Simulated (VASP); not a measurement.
# RbAu (Pm-3m) in VASP: further runs

One crystal, RbAu, is run at these levels: PBE; tasks: single point.

All numbers are computed with VASP 6.6.1; they aren't measurements. Logs are shortened: lines on timing, memory, paths and dates and some standing lists are left out, and cuts for length are marked.

## Step 1: Starting point

Symmetry: Pm-3m, No. 221, cubic system. Conventional cell: a = 4.098 Å, b = 4.098 Å, c = 4.098 Å, α = 90.00°, β = 90.00°, γ = 90.00°. Rb (site symmetry m-3m) is surrounded by 8 Au at 3.55 Å. Au (site symmetry m-3m) is surrounded by 8 Rb at 3.55 Å.

## Step 2: Single point, PBE

INCAR

```
  ALGO = Fast
  EDIFF = 1E-7
  ENCUT = 520
  GGA = PE
  ISIF = 2
  ISMEAR = 0
  LASPH = T
  LCHARG = F
  LREAL = F
  LWAVE = F
  NBANDS = 17
  NELM = 60
  PREC = Accurate
  SIGMA = 0.1
```

KPOINTS

```
k-points
0
Gamma
  4 4 4
```

POSCAR

```
RbAu
1.0
    4.0980000000      0.0000000000      0.0000000000
    0.0000000000      4.0980000000      0.0000000000
    0.0000000000      0.0000000000      4.0980000000
Rb Au
1 1
Direct
    0.5000000000      0.5000000000      0.5000000000
    0.0000000000      0.0000000000      0.0000000000
```

Potentials or basis: VASP PAW PBE potentials, release 64 (Rb_sv, Au).

The run is started by

```bash
$ cat potpaw_PBE.64/Rb_sv/POTCAR potpaw_PBE.64/Au/POTCAR > POTCAR
$ mpirun -np 1 vasp_std > vasp.out
```

OUTCAR:

```text
EDIFF = 1E-7
   ENCUT = 520
   GGA = PE
   ISIF = 2
   ISMEAR = 0
   LASPH = T
   LREAL = F
   NELM = 60
   PREC = Accurate

 ion  position               nearest neighbor table
   1  0.500  0.500  0.500-   2 3.55   2 3.55   2 3.55   2 3.55   2 3.55   2 3.55   2 3.55   2 3.55

   2  0.000  0.000  0.000-   1 3.55   1 3.55   1 3.55   1 3.55   1 3.55   1 3.55   1 3.55   1 3.55

  LATTYP: Found a simple cubic cell.
 ALAT       =     4.0980000000

  Lattice vectors:

 A1 = (   4.0980000000,   0.0000000000,   0.0000000000)
 A2 = (   0.0000000000,   4.0980000000,   0.0000000000)
 A3 = (   0.0000000000,   0.0000000000,   4.0980000000)

Analysis of symmetry for initial positions (statically):
=====================================================================
 Subroutine PRICEL returns:
 Original cell was already a primitive cell.

 Routine SETGRP: Setting up the symmetry group for a
 simple cubic supercell.

 Subroutine GETGRP returns: Found 48 space group operations
 (whereof 48 operations were pure point group operations)
 out of a pool of 48 trial point group operations.

The static configuration has the point symmetry O_h .

Analysis of symmetry for dynamics (positions and initial velocities):
=====================================================================
 Subroutine PRICEL returns:
 Original cell was already a primitive cell.

 Routine SETGRP: Setting up the symmetry group for a
 simple cubic supercell.

 Subroutine GETGRP returns: Found 48 space group operations
 (whereof 48 operations were pure point group operations)
 out of a pool of 48 trial point group operations.

The dynamic configuration has the point symmetry O_h .

 Subroutine INISYM returns: Found 48 space group operations
 (whereof 48 operations are pure point group operations),
 and found     1 'primitive' translations

----------------------------------------------------------------------------------------

                                     Primitive cell

  volume of cell :      68.8202

  direct lattice vectors                    reciprocal lattice vectors
     4.098000000  0.000000000  0.000000000     0.244021474  0.000000000  0.000000000
     0.000000000  4.098000000  0.000000000     0.000000000  0.244021474  0.000000000
     0.000000000  0.000000000  4.098000000     0.000000000  0.000000000  0.244021474

  length of vectors
     4.098000000  4.098000000  4.098000000     0.244021474  0.244021474  0.244021474

  position of ions in fractional coordinates (direct lattice)
     0.500000000  0.500000000  0.500000000
     0.000000000  0.000000000  0.000000000

  ion indices of the primitive-cell ions
   primitive index   ion index
                 1           1
                 2           2

----------------------------------------------------------------------------------------

 KPOINTS: k-points

Automatic generation of k-mesh.
 Grid dimensions read from file:
 generate k-points for:    4    4    4

 Generating k-lattice:

  Cartesian coordinates                     Fractional coordinates (reciprocal lattice)
     0.061005368  0.000000000  0.000000000     0.250000000  0.000000000  0.000000000
     0.000000000  0.061005368  0.000000000     0.000000000  0.250000000  0.000000000
     0.000000000  0.000000000  0.061005368     0.000000000  0.000000000  0.250000000

  Length of vectors
     0.061005368  0.061005368  0.061005368

  Shift w.r.t. Gamma in fractional coordinates (k-lattice)
     0.000000000  0.000000000  0.000000000

 Subroutine IBZKPT returns following result:
 ===========================================

 Found     10 irreducible k-points:

 Following reciprocal coordinates:
            Coordinates               Weight
  0.000000  0.000000  0.000000      1.000000
  0.250000  0.000000  0.000000      6.000000
  0.500000  0.000000  0.000000      3.000000
  0.250000  0.250000  0.000000     12.000000
  0.500000  0.250000  0.000000     12.000000
  0.500000  0.500000  0.000000      3.000000
  0.250000  0.250000  0.250000      8.000000
  0.500000  0.250000  0.250000     12.000000
  0.500000  0.500000  0.250000      6.000000
  0.500000  0.500000  0.500000      1.000000
   k-points           NKPTS =     10   k-points in BZ     NKDIM =     10   number of bands    NBANDS=     17
   number of dos      NEDOS =    301   number of ions     NIONS =      2
   total plane-waves  NPLWV =  27000
   dimension x,y,z NGX =    30 NGY =   30 NGZ =   30
   dimension x,y,z NGXF=    60 NGYF=   60 NGZF=   60
   ions per type =               1   1
   NGX,Y,Z   is equivalent  to a cutoff of  12.17, 12.17, 12.17 a.u.
   NGXF,Y,Z  is equivalent  to a cutoff of  24.34, 24.34, 24.34 a.u.
 SYSTEM =  unknown system
   PREC   = accura    normal or accurate (medium, high low for compatibility)
   ISTART =      0    job   : 0-new  1-cont  2-samecut
   ICHARG =      2    charge: 1-file 2-atom 10-const
   ISPIN  =      1    spin polarized calculation?
   LNONCOLLINEAR =      F non collinear calculations
   LSORBIT =      F    spin-orbit coupling
   LASPH  =      T    aspherical Exc in radial PAW
   ENCUT  =  520.0 eV  38.22 Ry    6.18 a.u.   7.62  7.62  7.62*2*pi/ulx,y,z
   NELM   =     60;   NELMIN=  2; NELMDL= -5     # of ELM steps
   EDIFF  = 0.1E-06   stopping-criterion for ELM
   LREAL  =      F    real-space projection
   EDIFFG = 0.1E-05   stopping-criterion for IOM
   NSW    =      0    number of steps for IOM
   IBRION =     -1    ionic relax: 0-MD 1-quasi-New 2-CG
   NFREE  =      0    steps in history (QN), initial steepest desc. (CG)
   ISIF   =      2    stress and relaxation
   ISYM   =      2    0-nonsym 1-usesym 2-fastsym
   POTIM  = 0.5000    time-step for ionic-motion
   TEBEG  =    0.0;   TEEND  =   0.0 temperature during run
   PSTRESS=    0.0 pullay stress
   NELECT =      20.0000    total number of electrons
   NUPDOWN=      -1.0000    fix difference up-down
   EMIN   =  10.00;   EMAX   =-10.00  energy-range for DOS
   EFERMI =   0.00;   METHOD = LEGACY
   ISMEAR =     0;   SIGMA  =   0.10  broadening in eV -4-tet -1-fermi 0-gaus
   EFERMI_NEDOS =   21; number of points for ismear=-14 and -15
   IALGO  =     68    algorithm
   IMIX   =      4    mixing-type and parameters
     AMIX     =   0.40;   BMIX     =  1.00
     AMIX_MAG =   1.60;   BMIX_MAG =  1.00
  volume/ion in A,a.u.               =      34.41       232.21
  Fermi-wavevector in a.u.,A,eV,Ry     =   1.084375  2.049172 15.998674  1.175869
  Thomas-Fermi vector in A             =   2.220464
   LORBIT       =      0    0 simple, 1 ext, 2 COOP (PROOUT), +10 PAW based schemes
   GGA     = PE    functional components
   LHFCALC =     F    Hartree Fock is set to
   AEXX    =    0.0000 exact exchange contribution
   IVDW    =     0    specifies the selected vdW correction
   LEPSILON=     F    determine dielectric tensor
   LRPA    =     F    only Hartree local field effects (RPA)
 non-spin polarized calculation
 RMM-DIIS sequential band-by-band and
 Gauss-broadening in eV      SIGMA  =   0.10
  energy-cutoff  :      520.00
  volume of cell :       68.82
 maximum number of plane-waves:      1863
   NGX = 15   NGY = 15   NGZ = 15

 number of electron      19.9999995 magnetization

 Free energy of the ion-electron system (eV)
  ---------------------------------------------------
  ext. energy  EPLUGINS =         0.00000000
  ---------------------------------------------------
  free energy    TOTEN  =        -4.66196720 eV

  energy without entropy =       -4.66111301  energy(sigma->0) =       -4.66154011

 E-fermi :   2.1220     XC(G=0):  -8.4668

 val. band max:        2.0299005879   @ k =   0.5000   0.5000   0.5000
 cond. band min:       2.2529091171   @ k =   0.5000   0.0000   0.0000
 fundamental gap:      0.2230085292
 Fermi energy:         2.1220354175

 k-point     1 :       0.0000    0.0000    0.0000
  band No.  band energies     occupation
      1     -25.0613      2.00000
      2      -9.0404      2.00000
      3      -9.0404      2.00000
      4      -9.0404      2.00000
      5      -1.9159      2.00000
      6      -1.0178      2.00000
[... 9 lines left out ...]
     16      10.8336      0.00000
     17      10.8414      0.00000

 k-point     2 :       0.2500    0.0000    0.0000
  band No.  band energies     occupation
      1     -25.0502      2.00000
      2      -9.2650      2.00000
      3      -9.0269      2.00000
      4      -9.0269      2.00000
      5      -1.2431      2.00000
      6      -0.9673      2.00000
[... 9 lines left out ...]
     16      10.7325      0.00000
     17      12.0380      0.00000

 k-point     3 :       0.5000    0.0000    0.0000
  band No.  band energies     occupation
      1     -25.0391      2.00000
      2      -9.4720      2.00000
      3      -9.0133      2.00000
      4      -9.0133      2.00000
      5      -0.9154      2.00000
      6      -0.8148      2.00000
[... 9 lines left out ...]
     16      11.5885      0.00000
     17      12.1957      0.00000

 k-point     4 :       0.2500    0.2500    0.0000
  band No.  band energies     occupation
      1     -25.0396      2.00000
      2      -9.2515      2.00000
      3      -9.2059      2.00000
      4      -9.0084      2.00000
      5      -1.0289      2.00000
      6      -0.7686      2.00000
[... 9 lines left out ...]
     16       9.9504      0.00000
     17      10.4538      0.00000

 k-point     5 :       0.5000    0.2500    0.0000
  band No.  band energies     occupation
      1     -25.0289      2.00000
      2      -9.4176      2.00000
      3      -9.1923      2.00000
      4      -8.9898      2.00000
      5      -0.9613      2.00000
      6      -0.7935      2.00000
[... 9 lines left out ...]
     16      11.1923      0.00000
     17      11.3926      0.00000

 k-point     6 :       0.5000    0.5000    0.0000
  band No.  band energies     occupation
      1     -25.0188      2.00000
      2      -9.3619      2.00000
      3      -9.3619      2.00000
      4      -8.9660      2.00000
      5      -1.0618      2.00000
      6      -0.9575      2.00000
[... 9 lines left out ...]
     16      10.2850      0.00000
     17      10.7922      0.00000

 k-point     7 :       0.2500    0.2500    0.2500
  band No.  band energies     occupation
      1     -25.0292      2.00000
      2      -9.2232      2.00000
      3      -9.1885      2.00000
      4      -9.1885      2.00000
      5      -0.7306      2.00000
      6      -0.6606      2.00000
[... 9 lines left out ...]
     16      10.5140      0.00000
     17      12.3898      0.00000

 k-point     8 :       0.5000    0.2500    0.2500
  band No.  band energies     occupation
      1     -25.0188      2.00000
      2      -9.3803      2.00000
      3      -9.1712      2.00000
      4      -9.1709      2.00000
      5      -0.8147      2.00000
      6      -0.6736      2.00000
[... 9 lines left out ...]
     16       9.8056      0.00000
     17      12.0129      0.00000

 k-point     9 :       0.5000    0.5000    0.2500
  band No.  band energies     occupation
      1     -25.0087      2.00000
      2      -9.3425      2.00000
      3      -9.3425      2.00000
      4      -9.1497      2.00000
      5      -0.8146      2.00000
      6      -0.6971      2.00000
[... 9 lines left out ...]
     16       9.7814      0.00000
     17      12.1676      0.00000

 k-point    10 :       0.5000    0.5000    0.5000
  band No.  band energies     occupation
      1     -24.9985      2.00000
      2      -9.3230      2.00000
      3      -9.3230      2.00000
      4      -9.3230      2.00000
      5      -0.6890      2.00000
      6      -0.6890      2.00000
[... 9 lines left out ...]
     16      10.2258      0.00000
     17      12.2610      0.00000

------------------------ aborting loop because EDIFF is reached ----------------------------------------

  FORCE on cell =-STRESS in cart. coord.  units (eV):
  Direction    XX          YY          ZZ          XY          YZ          ZX
  --------------------------------------------------------------------------------------
  -------------------------------------------------------------------------------------
  Total        0.5201673      0.5201673      0.5201673     -0.0000000      0.0000000     -0.0000000
  in kB       12.1098214     12.1098214     12.1098214     -0.0000000      0.0000000     -0.0000000
  external PRESSURE =      12.1098214 kB  Pullay stress =       0.0000000 kB

 VOLUME and BASIS-vectors are now :
 -----------------------------------------------------------------------------
  energy-cutoff  :      520.00
  volume of cell :       68.82
      direct lattice vectors                 reciprocal lattice vectors
     4.098000000  0.000000000  0.000000000     0.244021474  0.000000000  0.000000000
     0.000000000  4.098000000  0.000000000     0.000000000  0.244021474  0.000000000
     0.000000000  0.000000000  4.098000000     0.000000000  0.000000000  0.244021474

 POSITION                                       TOTAL-FORCE (eV/Angst)
 -----------------------------------------------------------------------------------
      2.04900      2.04900      2.04900         0.000000      0.000000      0.000000
      0.00000      0.00000      0.00000         0.000000      0.000000      0.000000
 -----------------------------------------------------------------------------------
    total drift:                                0.000000      0.000000     -0.000000

  FREE ENERGIE OF THE ION-ELECTRON SYSTEM (eV)
  ---------------------------------------------------
  free  energy   TOTEN  =        -4.6619672042 eV

  energy  without entropy=       -4.6611130061  energy(sigma->0) =       -4.66154011
```

It took 23 s on 1 thread of Intel Xeon Platinum 8375C at 2.90GHz (Ice Lake), shared host; peak memory 0.16 GiB.

Results:

| Quantity | Value |
| --- | --- |
| Free energy | -4.6620 eV |
| Pressure | 1.2 GPa |
| Band gap on the k mesh | 0.22 eV, indirect (least direct gap 1.62 eV) |

Caveat: spin-orbit coupling is left out, which moves the levels of the heavy elements. A k mesh can miss the band edges.

(Continued in part 2 of 2.)
